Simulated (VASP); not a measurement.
# Lattice of Sb2Pd across functionals and dispersion corrections

How close do the usual functionals, with and without dispersion, come to the cell of Sb2Pd? The levels: LDA, PBEsol, r2SCAN, r2SCAN + rVV10, r2SCAN + D4, SCAN and optB88-vdW. The start is a cell from a database of measured crystal structures.

Calculated with VASP 6.6.1; LDA; plane waves and PAW (Sb, Pd), in the first sound run; inputs show where later runs differ.

The experiments to compare with:

For PdSb2, pyrite-type cubic (crushed flux-grown single crystals, 300 K), “Fermions and bosons in nonsymmorphic PdSb2 with sixfold degeneracy” (2019, arxiv:1904.08014) gives, by powder X-ray diffraction: lattice constant a (cubic lattice parameter) 6.464 Å [room-temperature powder XRD on crushed flux-grown crystals].

### 1. The structure

Before any relaxation, the start is as follows. Symmetry: Pa-3, No. 205, cubic system. The conventional cell has a = 6.458 Å, b = 6.458 Å, c = 6.458 Å, α = 90.00°, β = 90.00°, γ = 90.00°. Sb has 3 Pd at 2.67 Å and 1 Sb at 2.89 Å nearest. Nearest to Pd lie 6 Sb at 2.67 Å. Farther neighbours are not listed.

### 2. Relaxation with LDA

The start need not lie at this functional's minimum. ISIF = 3 frees volume, shape and positions, and EDIFFG sets the threshold on forces and stress at which the search stops. LDA, the lowest rung, knows the local density alone.

INCAR

```
SYSTEM = Sb2Pd
PREC = Accurate
ENCUT = 520
EDIFF = 1E-06
NELM = 100
ISMEAR = -1
SIGMA = 0.05
LREAL = .FALSE.
ALGO = Normal
GGA = CA
NBANDS = 52
LASPH = .TRUE.
LORBIT = 11
LWAVE = .FALSE.
LCHARG = .FALSE.
KPAR = 8
IBRION = 2
NSW = 60
ISIF = 3
EDIFFG = -0.01
```

POSCAR

```
Sb2Pd
1.0
    6.4584000000      0.0000000000      0.0000000000
    0.0000000000      6.4584000000      0.0000000000
    0.0000000000      0.0000000000      6.4584000000
Sb Pd
8 4
Direct
    0.3710000000      0.3710000000      0.3710000000
    0.1290000000      0.6290000000      0.8710000000
    0.8710000000      0.1290000000      0.6290000000
    0.6290000000      0.8710000000      0.1290000000
    0.6290000000      0.6290000000      0.6290000000
    0.8710000000      0.3710000000      0.1290000000
    0.1290000000      0.8710000000      0.3710000000
    0.3710000000      0.1290000000      0.8710000000
    0.0000000000      0.0000000000      0.0000000000
    0.5000000000      0.0000000000      0.5000000000
    0.5000000000      0.5000000000      0.0000000000
    0.0000000000      0.5000000000      0.5000000000
```

KPOINTS

```
Automatic mesh
0
Gamma
4 4 4
0 0 0
```

The projector-augmented-wave data sets are Sb and Pd (PBE family, release 64).

On the command line:

```
mpirun -np 8 vasp_std
```

The log of the run:

```text
[banner, memory and clock lines left out]
running    8 mpi-ranks, on    1 nodes
 distrk:  each k-point on    1 cores,    8 groups
 distr:  one band on    1 cores,    1 groups

 POSCAR found type information on POSCAR SbPd
 POSCAR found :  2 types and      12 ions
|                                                                             |
|           W    W    AA    RRRRR   N    N  II  N    N   GGGG   !!!           |
|           W    W   A  A   R    R  NN   N  II  NN   N  G    G  !!!           |
|           W    W  A    A  R    R  N N  N  II  N N  N  G       !!!           |
|           W WW W  AAAAAA  RRRRR   N  N N  II  N  N N  G  GGG   !            |
|           WW  WW  A    A  R   R   N   NN  II  N   NN  G    G                |
|           W    W  A    A  R    R  N    N  II  N    N   GGGG   !!!           |
|                                                                             |
|     For optimal performance we recommend to set                             |
|       NCORE = 2 up to number-of-cores-per-socket                            |
|     NCORE specifies how many cores store one orbital (NPAR=cpu/NCORE).      |
|     This setting can greatly improve the performance of VASP for DFT.       |
|     The default, NCORE=1 might be grossly inefficient on modern             |
|     multi-core architectures or massively parallel machines. Do your        |
|     Unfortunately you need to use the default for GW and RPA                |
|     calculations (for HF NCORE is supported but not extensively tested      |
|     yet).                                                                   |
|                                                                             |

|                                                                             |
|               ----> ADVICE to this user running VASP <----                  |
|                                                                             |
|     You enforced a specific xc type in the INCAR file but a different       |
|     [... a line on the potential file left out ...]
|     I HOPE YOU KNOW WHAT YOU ARE DOING!                                     |
|                                                                             |

 LDA part: xc-table for (Slater(with rela. corr.)+CA(PZ))
 , standard interpolation
 POSCAR, INCAR and KPOINTS ok, starting setup
 FFT: planning ... GRIDC
 FFT: planning ... GRID_SOFT
 FFT: planning ... GRID
 WAVECAR not read
 entering main loop
       N       E                     dE             d eps       ncg     rms          rms(c)
DAV:   1     0.480444151336E+03    0.48044E+03   -0.31015E+04  1144   0.131E+03
DAV:   2    -0.398015530247E+02   -0.52025E+03   -0.49527E+03  1292   0.255E+02
DAV:   3    -0.708553380306E+02   -0.31054E+02   -0.29958E+02  1344   0.649E+01
DAV:   4    -0.715258080853E+02   -0.67047E+00   -0.66424E+00  1304   0.995E+00
DAV:   5    -0.715372390643E+02   -0.11431E-01   -0.11424E-01  1280   0.146E+00    0.159E+01
DAV:   6    -0.704094355321E+02    0.11278E+01   -0.11174E+01  1184   0.224E+01    0.688E+00
DAV:   7    -0.695975722412E+02    0.81186E+00   -0.29768E+00  1176   0.129E+01    0.504E+00
DAV:   8    -0.694813352054E+02    0.11624E+00   -0.49974E-01  1208   0.231E+00    0.123E+00
DAV:   9    -0.694521198547E+02    0.29215E-01   -0.86177E-02  1212   0.196E+00    0.281E-01
DAV:  10    -0.694523721769E+02   -0.25232E-03   -0.82675E-03  1156   0.396E-01    0.115E-01
DAV:  11    -0.694523199234E+02    0.52253E-04   -0.50095E-04  1296   0.147E-01    0.628E-02
DAV:  12    -0.694523126872E+02    0.72363E-05   -0.90823E-05  1172   0.616E-02    0.373E-02
DAV:  13    -0.694523109573E+02    0.17299E-05   -0.59583E-06  1176   0.103E-02    0.888E-03
DAV:  14    -0.694523107170E+02    0.24023E-06   -0.10233E-06   572   0.575E-03
   1 F= -.69452311E+02 E0= -.69442006E+02  d E =-.694523E+02
 curvature:   0.00 expect dE= 0.000E+00 dE for cont linesearch  0.000E+00
 trial: gam= 0.00000 g(F)=  0.132E-01 g(S)=  0.910E-01 ort = 0.000E+00 (trialstep = 0.100E+01)
 search vector abs. value=  0.104E+00
 bond charge predicted
       N       E                     dE             d eps       ncg     rms          rms(c)
DAV:   1    -0.703801845292E+02   -0.92787E+00   -0.12221E+01  1156   0.207E+01    0.703E+00
DAV:   2    -0.698505890424E+02    0.52960E+00   -0.63334E+00  1184   0.181E+01    0.410E+00
DAV:   3    -0.694716786301E+02    0.37891E+00   -0.97281E-01  1172   0.773E+00    0.905E-01
DAV:   4    -0.694577873652E+02    0.13891E-01   -0.18310E-01  1184   0.161E+00    0.547E-01
DAV:   5    -0.694512159539E+02    0.65714E-02   -0.26082E-02  1200   0.102E+00    0.332E-01
DAV:   6    -0.694523845795E+02   -0.11686E-02   -0.36360E-03  1236   0.376E-01    0.202E-01
DAV:   7    -0.694513703701E+02    0.10142E-02   -0.21853E-03  1204   0.346E-01    0.339E-02
DAV:   8    -0.694513858690E+02   -0.15499E-04   -0.28082E-04  1164   0.583E-02    0.206E-02
DAV:   9    -0.694513858097E+02    0.59301E-07   -0.49747E-06  1208   0.116E-02
   2 F= -.69451386E+02 E0= -.69439667E+02  d E =0.924907E-03
[...]
3 F= -.69478670E+02 E0= -.69467690E+02  d E =-.263590E-01
[...]
4 F= -.69483166E+02 E0= -.69471828E+02  d E =-.449660E-02
 trial-energy change:   -0.004497  1 .order   -0.004431   -0.006007   -0.002855
 step:   1.5687(harm=  1.7150)  dis= 0.00585  next Energy=   -69.484254 (dE=-0.558E-02)
 bond charge predicted
       N       E                     dE             d eps       ncg     rms          rms(c)
DAV:   1    -0.694845981798E+02   -0.14318E-02   -0.50092E-02  1152   0.888E-01    0.147E-01
DAV:   2    -0.694845605044E+02    0.37675E-04   -0.45154E-03  1276   0.398E-01    0.951E-02
DAV:   3    -0.694844299734E+02    0.13053E-03   -0.46394E-04  1188   0.162E-01    0.374E-02
DAV:   4    -0.694844193202E+02    0.10653E-04   -0.60113E-05  1200   0.237E-02    0.165E-02
DAV:   5    -0.694844171290E+02    0.21912E-05   -0.11442E-05  1236   0.194E-02    0.740E-03
DAV:   6    -0.694844171044E+02    0.24654E-07   -0.14606E-06   572   0.854E-03
   5 F= -.69484417E+02 E0= -.69472788E+02  d E =-.574736E-02
 curvature:  -0.87 expect dE=-0.364E-04 dE for cont linesearch -0.264E-04
 trial: gam=-0.06835 g(F)=  0.257E-04 g(S)=  0.161E-04 ort = 0.461E-03 (trialstep = 0.103E+01)
 search vector abs. value=  0.115E-04
 reached required accuracy - stopping structural energy minimisation
```

The job ended after 60 s (8 MPI ranks of AMD EPYC 9R45, shared host; peak memory 2.9 GiB; 7.4 min of CPU time).

Lines that name or quote the potential files are left out of all logs, and their timing lines are given in words.

From OUTCAR (step 2):

```text
ion  position               nearest neighbor table
   1  0.371  0.371  0.371-  10 2.67  11 2.67  12 2.67   5 2.89   6 3.59   7 3.59   8 3.59   8 3.59
                             7 3.59   6 3.59
   2  0.129  0.629  0.871-   9 2.67  11 2.67  12 2.67   6 2.89   5 3.59   7 3.59   8 3.59   7 3.59
                             8 3.59   5 3.59
   3  0.871  0.129  0.629-   9 2.67  10 2.67  12 2.67   7 2.89   6 3.59   5 3.59   8 3.59   6 3.59
                             5 3.59   8 3.59
   4  0.629  0.871  0.129-   9 2.67  10 2.67  11 2.67   8 2.89   6 3.59   7 3.59   5 3.59   5 3.59
                             6 3.59   7 3.59
   5  0.629  0.629  0.629-  10 2.67  11 2.67  12 2.67   1 2.89   2 3.59   3 3.59   4 3.59   4 3.59
                             3 3.59   2 3.59
   6  0.871  0.371  0.129-   9 2.67  11 2.67  12 2.67   2 2.89   1 3.59   3 3.59   4 3.59   3 3.59
                             4 3.59   1 3.59
   7  0.129  0.871  0.371-   9 2.67  10 2.67  12 2.67   3 2.89   2 3.59   1 3.59   4 3.59   2 3.59
                             1 3.59   4 3.59
   8  0.371  0.129  0.871-   9 2.67  10 2.67  11 2.67   4 2.89   2 3.59   3 3.59   1 3.59   1 3.59
                             2 3.59   3 3.59
   9  0.000  0.000  0.000-   2 2.67   3 2.67   4 2.67   6 2.67   7 2.67   8 2.67
  10  0.500  0.000  0.500-   1 2.67   3 2.67   4 2.67   5 2.67   7 2.67   8 2.67
  11  0.500  0.500  0.000-   1 2.67   2 2.67   4 2.67   5 2.67   6 2.67   8 2.67
  12  0.000  0.500  0.500-   1 2.67   2 2.67   3 2.67   5 2.67   6 2.67   7 2.67

  LATTYP: Found a simple cubic cell.
 ALAT       =     6.4584000000

 Subroutine GETGRP returns: Found 24 space group operations
 (whereof  6 operations were pure point group operations)

The static configuration has the point symmetry S_6 .
 The point group associated with its full space group is T_h .

 Found     11 irreducible k-points:

   k-points           NKPTS =     11   k-points in BZ     NKDIM =     11   number of bands    NBANDS=     52

   dimension x,y,z NGX =    48 NGY =   48 NGZ =   48
   dimension x,y,z NGXF=    96 NGYF=   96 NGZF=   96

   ENCUT  =  520.0 eV  38.22 Ry    6.18 a.u.  12.01 12.01 12.01*2*pi/ulx,y,z

   NELECT =      80.0000    total number of electrons

 k-points in reciprocal lattice and weights: Automatic mesh
   0.00000000  0.00000000  0.00000000       0.016
   0.25000000  0.00000000  0.00000000       0.094
   0.50000000  0.00000000  0.00000000       0.047
   0.25000000  0.25000000  0.00000000       0.188
   0.50000000  0.25000000  0.00000000       0.094
  -0.25000000  0.50000000  0.00000000       0.094
   0.50000000  0.50000000  0.00000000       0.047
   0.25000000  0.25000000  0.25000000       0.125
   0.50000000  0.25000000  0.25000000       0.188
   0.50000000  0.50000000  0.25000000       0.094
   0.50000000  0.50000000  0.50000000       0.016

 average (electrostatic) potential at core
       1 -83.4144       2 -83.4144       3 -83.4144       4 -83.4144       5 -83.4144
       6 -83.4144       7 -83.4144       8 -83.4144       9 -72.3057      10 -72.3057
      11 -72.3057      12 -72.3057

 E-fermi :   8.7952

 k-point     1 :       0.0000    0.0000    0.0000
  band No.  band energies     occupation
    ...
     39       8.3158      1.99986
     40       8.3158      1.99986
     41       8.5866      1.96963
     42       8.5866      1.96963
     43       8.5866      1.96963
     44       9.6913      0.00000
     45      11.5462      0.00000
     46      11.5462      0.00000
     47      11.5462      0.00000
     48      13.1300      0.00000
    ...

 k-point     2 :       0.2500    0.0000    0.0000
  band No.  band energies     occupation
    ...
     37       7.4754      2.00000
     38       8.0026      2.00000
     39       8.0446      2.00000
     40       8.6953      1.76127
     41       8.7971      0.98098
     42       8.8593      0.43455
     43       9.1787      0.00093
     44       9.8374      0.00000
     45      11.4076      0.00000
     46      11.8031      0.00000
    ...

 k-point     3 :       0.5000    0.0000    0.0000
  band No.  band energies     occupation
    ...
     36       7.0946      2.00000
     37       7.5334      2.00000
     38       7.5334      2.00000
     39       8.2075      1.99998
     40       8.2075      1.99998
     41       9.3380      0.00004
     42       9.3380      0.00004
     43      10.1604      0.00000
     44      10.1604      0.00000
     45      10.9816      0.00000
    ...

  Total        0.0364884      0.0364884      0.0364884     -0.0000000      0.0000000      0.0000000
  in kB        0.2202761      0.2202761      0.2202761     -0.0000000      0.0000000      0.0000000
  external PRESSURE =       0.2202761 kB  Pullay stress =       0.0000000 kB

  energy-cutoff  :      520.00
  volume of cell :      265.40
      direct lattice vectors                 reciprocal lattice vectors
     6.426371886 -0.000000000  0.000000000     0.155608797  0.000000000  0.000000000
    -0.000000000  6.426371886  0.000000000     0.000000000  0.155608797  0.000000000
    -0.000000000 -0.000000000  6.426371886    -0.000000000 -0.000000000  0.155608797

 POSITION                                       TOTAL-FORCE (eV/Angst)
 -----------------------------------------------------------------------------------
      2.39258      2.39258      2.39258         0.004712      0.004712      0.004712
      0.82061      4.03380      5.60576        -0.004712     -0.004712      0.004712
      5.60576      0.82061      4.03380         0.004712     -0.004712     -0.004712
      4.03380      5.60576      0.82061        -0.004712      0.004712     -0.004712
      4.03380      4.03380      4.03380        -0.004712     -0.004712     -0.004712
      5.60576      2.39258      0.82061         0.004712      0.004712     -0.004712
      0.82061      5.60576      2.39258        -0.004712      0.004712      0.004712
      2.39258      0.82061      5.60576         0.004712     -0.004712      0.004712
      0.00000     -0.00000      0.00000         0.000000     -0.000000      0.000000
      3.21319     -0.00000      3.21319        -0.000000     -0.000000      0.000000
      3.21319      3.21319      0.00000         0.000000     -0.000000      0.000000
     -0.00000      3.21319      3.21319        -0.000000     -0.000000      0.000000
 -----------------------------------------------------------------------------------
    total drift:                               -0.000000     -0.000000     -0.000000

  FREE ENERGIE OF THE ION-ELECTRON SYSTEM (eV)
  ---------------------------------------------------
  free  energy   TOTEN  =       -69.4844171044 eV

  energy  without entropy=      -69.4611595112  energy(sigma->0) =      -69.47278831

 reached required accuracy - stopping structural energy minimisation

 total charge
# of ion       s       p       d       tot
------------------------------------------
    1        1.184   1.198   0.053   2.435
    2        1.184   1.198   0.053   2.435
    3        1.184   1.198   0.053   2.435
    4        1.184   1.198   0.053   2.435
    5        1.184   1.198   0.053   2.435
    6        1.184   1.198   0.053   2.435
    7        1.184   1.198   0.053   2.435
    8        1.184   1.198   0.053   2.435
    9        0.504   0.633   8.544   9.681
   10        0.504   0.633   8.544   9.681
   11        0.504   0.633   8.544   9.681
   12        0.504   0.633   8.544   9.681
--------------------------------------------------
tot         11.487  12.117  34.603  58.207

[... 3 further parts left out ...]
```

The k-mesh is coarse for a metal. The PAW data sets were made with PBE, though LDA sets exist; this is a small mismatch. The run keeps the 24 symmetry operations of its start, so it cannot find a distortion of lower symmetry.

Step by step:

```csv
step,energy less that of the first step (eV),largest force (eV/Å),pressure (GPa),volume (Å³)
1,0.0000,0.1852,-1.63,269.39
2,0.0009,0.0568,2.11,260.56
3,-0.0264,0.1243,0.14,264.95
4,-0.0309,0.0586,0.08,265.21
5,-0.0321,0.0082,0.02,265.40
```

```csv
"conventional cell, symmetrised",before,after,change
a (Å),6.458,6.426,-0.5 %
b (Å),6.458,6.426,-0.5 %
c (Å),6.458,6.426,-0.5 %
volume (Å³/atom),22.45,22.12,-1.5 %
```

The atoms that moved most (Å, as changes of fractional coordinates times the final cell):

```csv
atom,dx,dy,dz,length
Sb1,0.008,0.008,0.008,0.015
Sb2,-0.008,-0.008,0.008,0.015
Sb3,0.008,-0.008,-0.008,0.015
Sb4,-0.008,0.008,-0.008,0.015
Sb5,-0.008,-0.008,-0.008,0.015
Sb6,0.008,0.008,-0.008,0.015
Sb7,-0.008,0.008,0.008,0.015
Sb8,0.008,-0.008,0.008,0.015
```

The relaxed structure:

```xyz
12
Lattice="6.4264 0.0000 0.0000 0.0000 6.4264 0.0000 0.0000 0.0000 6.4264" Properties=species:S:1:pos:R:3 pbc="T T T"
Sb    2.3926    2.3926    2.3926
Sb    0.8206    4.0338    5.6058
Sb    5.6058    0.8206    4.0338
Sb    4.0338    5.6058    0.8206
Sb    4.0338    4.0338    4.0338
Sb    5.6058    2.3926    0.8206
Sb    0.8206    5.6058    2.3926
Sb    2.3926    0.8206    5.6058
Pd    0.0000    0.0000    0.0000
Pd    3.2132    0.0000    3.2132
Pd    3.2132    3.2132    0.0000
Pd    0.0000    3.2132    3.2132
```

Numbers from this step:

| Item | Value |
| --- | --- |
| electrons | 80 |
| bands | 52 |
| irreducible k points | 11 |
| symmetry operations | 24 |
| free energy (TOTEN) | -69.4844 eV |
| energy at zero smearing | -69.4728 eV |
| Fermi energy | 8.795 eV |
| pressure | 0.02203 GPa |
| metallic | yes |
| SCF cycles over all ionic steps | 44 |

It ends with a largest force of 0.008 eV/Å and a pressure of 0.02 GPa. The volume lies -1.5 % from that of the database's start, which holds the thermal and zero-point expansion of its experiment. The conventional cell has a = 6.426 Å.

[end of part 1 of 3]

[Lines on the potential files, build, host, timing and source positions are cut from VASP's logs without a mark.]

[Logs are printed without paths, hosts, clocks, repeated set-up lines and the standing remarks that a program may print on its own settings, such as how far it seeks lower states.]

[Hosts, paths, dates, database ids (printed as entryN), source tags and the programs' standing remarks are cut or masked in the printed files.]

[A measured line is paired with the nearest computed mode of its activity, which favours agreement.]

[In band tables of VASP the shares of atoms and orbitals are scaled to a sum of 1 inside the atoms' spheres.]
